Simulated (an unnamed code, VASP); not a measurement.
**CaZn2P2 (P-3m1) in two plane-wave programs**

Aim: how closely do two programs agree when they are given the same cell, functional and k mesh? Of the first pair: The two relaxations start from unlike cells of this crystal (the structure described is the unnamed code's start), so only their ends are compared.

Calculated with the unnamed code; plane waves, with VASP 6.6.1 beside it; LDA.

### 1. Starting point

The structure is trigonal, space group P-3m1 (No. 164). Conventional cell: a = 4.015 Å, b = 4.015 Å, c = 6.813 Å, α = 90.00°, β = 90.00°, γ = 120.00°. Nearest to Ca lie 6 P at 2.93 Å. Nearest to Zn lie 4 P at 2.42 to 2.52 Å. P has 4 Zn at 2.42 to 2.52 Å and 3 Ca at 2.93 Å nearest. Farther neighbours are not listed.

Coordinates:

```cif
data_structure
_symmetry_space_group_name_H-M 'P 1'
_symmetry_Int_Tables_number 1
_cell_length_a 4.0154
_cell_length_b 4.0154
_cell_length_c 6.8129
_cell_angle_alpha 90.000
_cell_angle_beta 90.000
_cell_angle_gamma 120.000
_cell_volume 95.13
loop_
_atom_site_label
_atom_site_type_symbol
_atom_site_fract_x
_atom_site_fract_y
_atom_site_fract_z
_atom_site_occupancy
Ca1 Ca 0.00000 0.00000 0.00000 1
Zn2 Zn 0.33333 0.66667 0.63328 1
Zn3 Zn 0.66667 0.33333 0.36672 1
P4 P 0.66667 0.33333 0.73625 1
P5 P 0.33333 0.66667 0.26375 1
```

### 2. VASP: relaxation of cell and atoms, LDA

The relaxed volume is the usual yardstick between codes: in a stiff, nearly cubic crystal its relative difference is about their pressure difference at one cell divided by the bulk modulus.

Lines of VASP's logs that name or quote its potential files are left out.

File INCAR:

```
SYSTEM = CaZn2P2
PREC = Accurate
ENCUT = 500
EDIFF = 1E-07
NELM = 120
ISMEAR = 0
SIGMA = 0.01
LREAL = .FALSE.
ALGO = Normal
GGA = PW92
NBANDS = 28
LORBIT = 11
LWAVE = .FALSE.
LCHARG = .FALSE.
ISIF = 3
IBRION = 2
NSW = 80
EDIFFG = -0.005
LASPH = .TRUE.
GGA_COMPAT = .FALSE.
NELMIN = 4
EFERMI = MIDGAP
KPAR = 4
```

File POSCAR:

```
CaZn2P2
1.0
    3.9446226873      0.0000000102      0.0000000000
   -1.9723118260      3.4161434644      0.0000000000
    0.0000000000      0.0000000000      6.6505456767
Ca Zn P
1 2 2
Direct
    0.0000000000      0.0000000000      0.0000000000
    0.3333333333      0.6666666667      0.6337763134
    0.6666666667      0.3333333333      0.3662236866
    0.6666666667      0.3333333333      0.7390064728
    0.3333333333      0.6666666667      0.2609935272
```

File KPOINTS:

```
Automatic mesh
0
Gamma
8 8 4
0 0 0
```

PAW data sets: Ca_sv, Zn and P (LDA family, release 64).

Launch:

```bash
$ mpirun -np 4 vasp_std
```

Numbers of over 12 decimals in the logs are rounded to 6 here.

The log of the run:

```text
[banner, memory and clock lines left out]
running    4 mpi-ranks, on    1 nodes
 distrk:  each k-point on    1 cores,    4 groups
 distr:  one band on    1 cores,    1 groups

 POSCAR found type information on POSCAR CaZnP
 POSCAR found :  3 types and       5 ions
|                                                                             |
|               ----> ADVICE to this user running VASP <----                  |
|                                                                             |
|     You enforced a specific xc type in the INCAR file but a different       |
|     [... a line on the potential file left out ...]
|     I HOPE YOU KNOW WHAT YOU ARE DOING!                                     |
|                                                                             |

 LDA part: xc-table for (Slater(with rela. corr.)+PW92), standard interpolation
 POSCAR, INCAR and KPOINTS ok, starting setup
 FFT: planning ... GRIDC
 FFT: planning ... GRID_SOFT
 FFT: planning ... GRID
 WAVECAR not read
 entering main loop
       N       E                     dE             d eps       ncg     rms          rms(c)
DAV:   1     0.311134918107E+03    0.31113E+03   -0.20739E+04  1960   0.182E+03
DAV:   2     0.123296993451E+01   -0.30990E+03   -0.30254E+03  1972   0.402E+02
DAV:   3    -0.222843908291E+02   -0.23517E+02   -0.23147E+02  2292   0.117E+02
DAV:   4    -0.233437755721E+02   -0.10594E+01   -0.10559E+01  3288   0.190E+01
DAV:   5    -0.233613028164E+02   -0.17527E-01   -0.17512E-01  2620   0.222E+00    0.904E+00
DAV:   6    -0.217512197381E+02    0.16101E+01   -0.69917E+00  2568   0.567E+01    0.765E+00
DAV:   7    -0.217383683253E+02    0.12851E-01   -0.23731E+00  2184   0.123E+01    0.396E+00
DAV:   8    -0.217182555182E+02    0.20113E-01   -0.85294E-02  3064   0.279E+00    0.125E+00
DAV:   9    -0.217138317701E+02    0.44237E-02   -0.14501E-02  2560   0.206E+00    0.152E-01
DAV:  10    -0.217138427593E+02   -0.10989E-04   -0.14319E-03  2480   0.328E-01    0.109E-01
DAV:  11    -0.217138460075E+02   -0.32482E-05   -0.31766E-04  3108   0.144E-01    0.375E-02
DAV:  12    -0.217138475041E+02   -0.14966E-05   -0.45643E-05  2656   0.636E-02    0.158E-02
DAV:  13    -0.217138436263E+02    0.38778E-05   -0.10689E-05  2932   0.317E-02    0.614E-03
DAV:  14    -0.217138434238E+02    0.20251E-06   -0.52986E-06  2792   0.170E-02    0.197E-03
DAV:  15    -0.217138434032E+02    0.20589E-07   -0.12891E-06  2496   0.127E-02    0.101E-03
DAV:  16    -0.217138433909E+02    0.12365E-07   -0.65235E-08  1348   0.393E-03
   1 F= -.21713843E+02 E0= -.21713843E+02  d E =-.217138E+02
 curvature:   0.00 expect dE= 0.000E+00 dE for cont linesearch  0.000E+00
 trial: gam= 0.00000 g(F)=  0.180E-05 g(S)=  0.103E-04 ort = 0.000E+00 (trialstep = 0.100E+01)
 search vector abs. value=  0.121E-04
 bond charge predicted
       N       E                     dE             d eps       ncg     rms          rms(c)
DAV:   1    -0.217139683803E+02   -0.12498E-03   -0.22481E-03  2448   0.656E-01    0.791E-02
DAV:   2    -0.217138670412E+02    0.10134E-03   -0.57079E-04  2496   0.427E-01    0.316E-02
DAV:   3    -0.217138523524E+02    0.14689E-04   -0.30033E-05  2492   0.620E-02    0.155E-02
DAV:   4    -0.217138480334E+02    0.43190E-05   -0.13946E-05  3084   0.223E-02    0.499E-03
DAV:   5    -0.217138479446E+02    0.88824E-07   -0.11104E-06  2644   0.835E-03    0.349E-03
DAV:   6    -0.217138478960E+02    0.48545E-07   -0.33271E-07  2276   0.525E-03
   2 F= -.21713848E+02 E0= -.21713848E+02  d E =-.450517E-05
 trial-energy change:   -0.000005  1 .order   -0.000006   -0.000012    0.000000
 step:   0.9556(harm=  0.9861)  dis= 0.00016  next Energy=   -21.713848 (dE=-0.451E-05)
 reached required accuracy - stopping structural energy minimisation
```

Hardware: 4 MPI ranks of Intel Xeon Platinum 8488C (Sapphire Rapids), shared host.

From OUTCAR (step 2):

```text
ion  position               nearest neighbor table
   1  0.000  0.000  0.000-   4 2.86   5 2.86   4 2.86   5 2.86   4 2.86   5 2.86
   2  0.333  0.667  0.634-   4 2.38   4 2.38   4 2.38   5 2.48   3 2.89   3 2.89   3 2.89
   3  0.667  0.333  0.366-   5 2.38   5 2.38   5 2.38   4 2.48   2 2.89   2 2.89   2 2.89
   4  0.667  0.333  0.739-   2 2.38   2 2.38   2 2.38   3 2.48   1 2.86   1 2.86   1 2.86
   5  0.333  0.667  0.261-   3 2.38   3 2.38   3 2.38   2 2.48   1 2.86   1 2.86   1 2.86

  LATTYP: Found a hexagonal cell.
 ALAT       =     3.9446226873
 C/A-ratio  =     1.6859776470

 Subroutine GETGRP returns: Found 12 space group operations
 (whereof 12 operations were pure point group operations)

The static configuration has the point symmetry D_3d.

 Found     35 irreducible k-points:

   k-points           NKPTS =     35   k-points in BZ     NKDIM =     35   number of bands    NBANDS=     28

   dimension x,y,z NGX =    30 NGY =   30 NGZ =   50
   dimension x,y,z NGXF=    60 NGYF=   60 NGZF=  100

   ENCUT  =  500.0 eV  36.75 Ry    6.06 a.u.   7.19  7.19 12.13*2*pi/ulx,y,z

   NELECT =      44.0000    total number of electrons

 k-points in reciprocal lattice and weights: Automatic mesh
   0.00000000  0.00000000  0.00000000       0.004
   0.12500000 -0.00000000  0.00000000       0.023
   0.25000000 -0.00000000  0.00000000       0.023
   0.37500000 -0.00000000  0.00000000       0.023
   0.50000000 -0.00000000  0.00000000       0.012
   0.12500000  0.12500000  0.00000000       0.023
   0.25000000  0.12500000  0.00000000       0.047
   0.37500000  0.12500000  0.00000000       0.047
   0.25000000  0.25000000  0.00000000       0.023
[...]
0.25000000  0.25000000  0.50000000       0.023
   0.37500000  0.25000000  0.50000000       0.023

 average (electrostatic) potential at core
       1 -44.3917       2 -36.1899       3 -36.1899       4 -84.5373       5 -84.5373

 E-fermi :   4.9850

 k-point     1 :       0.0000    0.0000    0.0000
  band No.  band energies     occupation
    ...
     18       3.1629      2.00000
     19       3.1629      2.00000
     20       4.6075      2.00000
     21       4.6651      2.00000
     22       4.6651      2.00000
     23       5.6901      0.00000
     24       6.4212      0.00000
     25       6.9004      0.00000
     26       7.1692      0.00000
     27       7.1692      0.00000
    ...

 k-point     2 :       0.1250   -0.0000    0.0000
  band No.  band energies     occupation
    ...
     18       2.1370      2.00000
     19       2.9677      2.00000
     20       3.4481      2.00000
     21       4.2600      2.00000
     22       4.2937      2.00000
     23       6.3427      0.00000
     24       6.5799      0.00000
     25       7.3969      0.00000
     26       7.7006      0.00000
     27       7.8294      0.00000
    ...

 k-point     3 :       0.2500   -0.0000    0.0000
  band No.  band energies     occupation
    ...
     18       0.5147      2.00000
     19       1.8568      2.00000
     20       2.5232      2.00000
     21       3.5612      2.00000
     22       3.6191      2.00000
     23       5.9378      0.00000
     24       7.1618      0.00000
     25       8.0415      0.00000
     26       8.1386      0.00000
     27       8.1796      0.00000
    ...

  Total        0.0047190      0.0047190     -0.0011128     -0.0000000     -0.0000000      0.0000000
  in kB        0.0844086      0.0844086     -0.0199051     -0.0000000     -0.0000000      0.0000000
  external PRESSURE =       0.0496374 kB  Pullay stress =       0.0000000 kB

  energy-cutoff  :      500.00
  volume of cell :       89.57
      direct lattice vectors                 reciprocal lattice vectors
     3.944069725  0.000000010 -0.000000000     0.253545213  0.146384432  0.000000000
    -1.972035344  3.415664585  0.000000000    -0.000000001  0.292768793 -0.000000000
    -0.000000000  0.000000000  6.648911268     0.000000000  0.000000000  0.150400563

 POSITION                                       TOTAL-FORCE (eV/Angst)
 -----------------------------------------------------------------------------------
     -0.00000      0.00000     -0.00000        -0.000000      0.000000      0.000000
     -0.00000      2.27711      4.21409        -0.000000      0.000000      0.003242
      1.97203      1.13855      2.43483         0.000000     -0.000000     -0.003242
      1.97203      1.13855      4.91346        -0.000000      0.000000      0.000691
     -0.00000      2.27711      1.73545         0.000000     -0.000000     -0.000691
 -----------------------------------------------------------------------------------
    total drift:                                0.000000      0.000000      0.000000

  FREE ENERGIE OF THE ION-ELECTRON SYSTEM (eV)
  ---------------------------------------------------
  free  energy   TOTEN  =       -21.7138478960 eV

  energy  without entropy=      -21.7138478960  energy(sigma->0) =      -21.71384790

 reached required accuracy - stopping structural energy minimisation

 total charge
# of ion       s       p       d       tot
------------------------------------------
    1        2.038   5.849   0.319   8.206
    2        0.570   0.547   9.767  10.884
    3        0.570   0.547   9.767  10.884
    4        1.017   1.554   0.000   2.571
    5        1.017   1.554   0.000   2.571
--------------------------------------------------
tot          5.212  10.050  19.854  35.116

[... 3 further parts left out ...]
```

The run keeps the 12 symmetry operations of its start, so it cannot find a distortion of lower symmetry.

### 3. The unnamed code: relaxation of cell and atoms, LDA

The unnamed code runs on its default PAW (the set named soft_2) files.

Its own start cell and the same functional (in two slightly different forms) and mesh now go to the unnamed code.

File input.yaml:

```yaml
crystal:
  lattice:
    - [4.0154335, 0.0, 0.0]
    - [-2.0077168, 3.4774674, 0.0]
    - [0.0, 0.0, 6.8128847]
  atoms:
    - { symbol: Ca, position: [0.0, 0.0, 0.0] }
    - { symbol: Zn, position: [0.33333333, 0.66666667, 0.63327501] }
    - { symbol: Zn, position: [0.66666667, 0.33333333, 0.36672499] }
    - { symbol: P, position: [0.66666667, 0.33333333, 0.7362492] }
    - { symbol: P, position: [0.33333333, 0.66666667, 0.2637508] }
basis:
  ecutwfc: 420
  xc_grid: 2
hamiltonian:
  xc: lda
kpoints:
  mp_grid: { grid: [8, 8, 4] }
scf:
  occupations: { method: fixed }
  max_iter: 100
relax:
  f_tol: 0.005
  max_steps: 60
  cell: {}
output:
  forces: true
  stress: true
checkpoint:
  write: "../cell.run"
  compress: false
  write_wavefunctions: false
  write_every: 100000
```

Launch:

```bash
$ dft run input.yaml --threads 4 --pin off --max-ram 7536MiB --backend cpu --events-out ev --progress --plain --runs-dir out
```

The log of the run:

```text
Engine: dft, aarch64-unknown-linux-gnu
Pseudopotentials: kind: paw
Pseudopotential: Ca, paw, valence charge 10, recommended cutoff 420 eV (normal), Ca.paw
Pseudopotential: Zn, paw, valence charge 12, recommended cutoff 420 eV (normal), Zn.paw
Pseudopotential: P, paw, valence charge 5, recommended cutoff 420 eV (normal), P.paw
Functional definition: SPW92
  exchange = slater_x
  correlation = pw_c
Crystal: 5 atoms, lattice volume = 95.132 Å³
Basis set: ecut = 420 eV, 1883 PW (Γ), exchange–correlation on 54×54×96 points (8 copies of the dense FFT grid, shifted against one another)
Bands: 27, of which v1, the nominal top of the filled ones, is band 22 counted from 1 (21 counted from 0)
Symmetry: 12 space group operations
Space group: P-3m1 (ITA 164), of the structure as read, at distance tolerance 4.6e-5 Å
k-points: 35 of 256
Non-local potential: Ca, projectors of the file, l = 0: 3, l = 1: 2, l = 2: 2
Non-local potential: Zn, projectors of the file, l = 0: 2, l = 1: 2, l = 2: 3, l = 3: 1
Non-local potential: P, projectors of the file, l = 0: 2, l = 1: 2, l = 2: 2
PAW form: soft (Blöchl's): semilocal exchange-correlation on the pseudo side does not see the compensation charge
PAW frozen core: Ca, regenerated for the run's functional, and the local potential with it (the file was generated under x = pbe(κ = 0.804, μ = 0.219515), c = pbe(β = 0.066725))
PAW frozen core: Zn, regenerated for the run's functional, and the local potential with it (the file was generated under x = pbe(κ = 0.804, μ = 0.219515), c = pbe(β = 0.066725))
PAW frozen core: P, regenerated for the run's functional, and the local potential with it (the file was generated under x = pbe(κ = 0.804, μ = 0.219515), c = pbe(β = 0.066725))
PAW one-centre angular grid: Ca, 110 points (default); XC on 64 Gauss nodes
PAW one-centre angular grid: Zn, 590 points (default); XC on 64 Gauss nodes
PAW one-centre angular grid: P, 110 points (default); XC on 64 Gauss nodes
Initial density: superposition of atomic densities (neutral atoms: chi_scale 0, normalization atom), corrected by the library's trained network
Initial wavefunctions: pseudopotential atomic-orbital guess
Functional: x = slater, c = lda
SCF iter   1: F=—  HF=-9720.702800 eV  |F-HF|=—  |Δ(HF+E_count)|=         —  Δρ=6.21e-3  dr2=3.72e-2  ethr=1.77e-3  ⟨swp⟩=5.1  Hψ=4042  notcnv=0  defer=94
preconditioner: auto → Resta (q_TF=auto, 2.399 Å⁻¹)  ε∞=5.7  [insulator: Δε(μ)=0.639 eV  Ē_g=11.328 eV  n_scr=22 (ndim 8)  ℏωp=24.7 eV  f_vac=0.007  ε∞_Penn≈5.7]
SCF iter   2: F=—  HF=-9720.693599 eV  |F-HF|=—  |Δ(HF+E_count)|=   9.20e-3  Δρ=3.14e-3  dr2=1.00e-2  ethr=8.45e-5  ⟨swp⟩=2.7  Hψ=1614  notcnv=0  defer=105
SCF iter   3: F=—  HF=-9720.691763 eV  |F-HF|=—  |Δ(HF+E_count)|=   1.84e-3  Δρ=1.76e-3  dr2=1.57e-3  ethr=2.27e-5  ⟨swp⟩=2.9  Hψ=1633  notcnv=0  defer=70
automatic band count: iteration 3 solves 26 bands in place of 27: the levels show a gap, and the empty bands left out lie too high to hold charge; the band table lists the bands solved (type scf.n_extra_bands for more)
SCF iter   4: F=—  HF=-9720.690975 eV  |F-HF|=—  |Δ(HF+E_count)|=   7.88e-4  Δρ=4.14e-4  dr2=1.21e-4  ethr=3.58e-6  ⟨swp⟩=2.1  Hψ=1568  notcnv=0  defer=70
SCF iter   5: F=—  HF=-9720.690949 eV  |F-HF|=—  |Δ(HF+E_count)|=   2.63e-5  Δρ=1.26e-4  dr2=1.91e-5  ethr=2.76e-7  ⟨swp⟩=2.0  Hψ=1509  notcnv=0  defer=68
SCF iter   6: F=—  HF=-9720.690951 eV  |F-HF|=—  |Δ(HF+E_count)|=   2.73e-6  Δρ=3.66e-5  dr2=1.69e-6  ethr=4.33e-8  ⟨swp⟩=1.9  Hψ=989  notcnv=0  defer=66
SCF iter   7: F=-9720.690952 eV  HF=-9720.690952 eV  |F-HF|=3.00e-8  |Δ(HF+E_count)|=   3.02e-7  Δρ=6.70e-6  dr2=8.59e-8  ethr=2.27e-10  ⟨swp⟩=3.9  Hψ=4129  notcnv=0
SCF 1 converged in 7 iterations: F = -9720.690952 eV  dr2 = 8.59e-8
  greatest PAW one-centre occupation: 0.996 electrons in one spin orbital (limit 2), on the Ca atom at site 0 (counted from 0), in its partial waves of l = 0
relax step   1: F+E_penalty+E_count = -9720.69095169 eV  Δ(F+E_penalty+E_count) = +0.000e0 eV  max|allowed force component| = 4.152e-2 eV/Å  Δτ_max = 0.0000 Å  P = -4.524 GPa  Ω = 95.132 Å³  (7 SCF iters, dr2 threshold 1.00e-7 eV, accepted)
[...]
relax step   3: F+E_penalty+E_count = -9720.77806096 eV  Δ(F+E_penalty+E_count) = -1.355e-2 eV  max|allowed force component| = 4.858e-2 eV/Å  Δτ_max = 0.0420 Å  P = +0.121 GPa  Ω = 89.252 Å³  energy of the carried Pulay correction = +1.754e-3 eV  (6 SCF iters, dr2 threshold 5.00e-7 eV, accepted)
[...]
relax step   4: F+E_penalty+E_count = -9720.77878508 eV  Δ(F+E_penalty+E_count) = -7.241e-4 eV  max|allowed force component| = 1.631e-2 eV/Å  Δτ_max = 0.0081 Å  P = -0.041 GPa  Ω = 89.335 Å³  energy of the carried Pulay correction = +1.728e-3 eV  (5 SCF iters, dr2 threshold 1.47e-7 eV, accepted)
[...]
relax step   5: F+E_penalty+E_count = -9720.77886863 eV  Δ(F+E_penalty+E_count) = -8.354e-5 eV  max|allowed force component| = 1.897e-3 eV/Å  Δτ_max = 0.0034 Å  P = +0.000 GPa  Ω = 89.301 Å³  energy of the carried Pulay correction = +1.739e-3 eV  (5 SCF iters, dr2 threshold 1.94e-8 eV, accepted)
[...]
relax step   6: F+E_penalty+E_count = -9720.77737786 eV  Δ(F+E_penalty+E_count) = +1.491e-3 eV  max|allowed force component| = 1.819e-3 eV/Å  Δτ_max = 0.0000 Å  P = -0.010 GPa  Ω = 89.301 Å³  stress off target by 3.22e-2 GPa  SCF on the basis re-selected at this cell (its energy is not comparable with the rows above)  (6 SCF iters)
basis re-selected at this cell: Δ(F+E_penalty+E_count) = +1.491e-3 eV, ΔP = -0.010 GPa vs the last step (what re-selecting the basis moved, of the pressure what is left beyond the Pulay correction that the steps carried, after the strain that the cell walked since its last selection, with what the two solves' SCF thresholds leave and, on support functions, any second-order correction that the steps lacked; it is no measure of the basis error at this ecutwfc). The dense FFT grid was sized anew with the basis: this SCF ran on 27×27×45 points, the steps before it on 27×27×48, so part of this shift can come from that change (see relax.cell in the input reference). [rest of the remark cut]
SCF converged after 6 iterations
Free energy (F): -9720.777378 eV
Harris-Foulkes:  -9720.777378 eV  (|F-HF|=3.64e-12)
Internal energy: -9720.777378 eV  (E = F + TS)
E sigma→0 (E₀):  -9720.777378 eV
Fermi energy:    9.116069 eV
--- Per-component energies (eV) ---
  E_band       = -40.838022
  E_kinetic    = 687.497257
  E_local      = -4512.666206  (includes V_loc(G=0)·N_el)
  E_nonlocal   = 1367.198578
  E_hartree    = 1846.620352
  E_xc         = -533.172608
  E_vxc        = -404.609878  (∫ρ·V_xc dr)
  E_paw        = -5404.759168  (= ΣΔE_a)
  E_vpaw       = -871.497764  (= ΣTr[D̂ρ^β])
  E_aug_tail   = -0.000722  (compensation charges beyond the density's cutoff)
  E_ewald      = -3175.127012
  E_core_change = 3.632151  (= ΣΔE_core)
  E_smearing   = -0.000000  (= −TS)
  E_closure    = -0.000000  (closes the sum)
  Σ components = -9720.777378   (vs F -9720.777378, Δ=0.00e0)
--- Forces (eV/Å), atoms counted from 1 ---
  atom   1  Ca     0.00000000     0.00000000     0.00000000
  atom   2  Zn    -0.00000000    -0.00000000    -0.00181860
  atom   3  Zn     0.00000000     0.00000000     0.00181860
  atom   4  P      0.00000000     0.00000000    -0.00008049
  atom   5  P     -0.00000000    -0.00000000     0.00008049
  max |Σ_I F_I| component: 1.85e-17 eV/Å
--- Stress (GPa, compression-positive) ---
        0.001073       0.000000      -0.000000
        0.000000       0.001073       0.000000
       -0.000000       0.000000      -0.032186
  P = ⅓ Tr σ = -0.0100 GPa (-0.100 kbar)
--- Relaxed structure (5 steps of the walk, 5 accepted, 1 SCFs on fresh bases) ---
  F+E_penalty+E_count = -9720.77737786 eV   max|allowed force component| = 1.819e-3 eV/Å   (the final SCF, on the basis selected at the relaxed cell)
  cell:  # Å, volume = 89.3006 Å³
    - [3.940122, 2.8326090270425552e-8, 0]
    - [-1.970061, 3.412246, 0]
    - [0, 0, 6.642083]
  atoms:
    - { symbol: Ca, position: [0, 0, 2.0369914388562114e-19] }
    - { symbol: Zn, position: [0.333333, 0.666667, 0.634091] }
    - { symbol: Zn, position: [0.666667, 0.333333, 0.365909] }
    - { symbol: P, position: [0.666667, 0.333333, 0.739038] }
    - { symbol: P, position: [0.333333, 0.666667, 0.260962] }
```

Wall time 6.2 s (4 threads of Arm Neoverse V2, shared host).

In the SCF lines HF is the Harris–Foulkes energy and dr2 the Hartree energy of the density residual, in eV; the loop may stop once dr2 is under the threshold and the program's other checks hold. Hψ counts applications of the Hamiltonian.

### 4. Side by side

Known differences besides the potentials themselves: fixed occupations in the unnamed code, narrow Gaussian smearing in VASP; the cutoff is 420 eV in the unnamed code and 500 eV in VASP; VASP's log shows a relativistic correction to its local exchange, the unnamed code's none; the unnamed code adds a Pulay correction to the stress that steers its cell, VASP none. Total energies have different zeros and are not compared.

The two programs side by side:

| quantity | unnamed code | VASP | difference |
| --- | --- | --- | --- |
| volume (Å³) | 89.30 | 89.57 | -0.30 % |
| edge a after relaxation, in the typed setting (Å) | 3.940 | 3.944 | -0.10 % |
| edge c after relaxation, in the typed setting (Å) | 6.642 | 6.649 | -0.10 % |

(Part 1 of 2 ends here.)

[Lines on the potential files, build, host, timing and source positions are cut from VASP's logs without a mark.]

[Logs are printed without paths, hosts, clocks, repeated set-up lines and the standing remarks that a program may print on its own settings, such as how far it seeks lower states.]

[Hosts, paths, dates, database ids (printed as entryN), source tags and the programs' standing remarks are cut or masked in the printed files.]

[VASP runs that did not converge can be left out without a line of their own.]
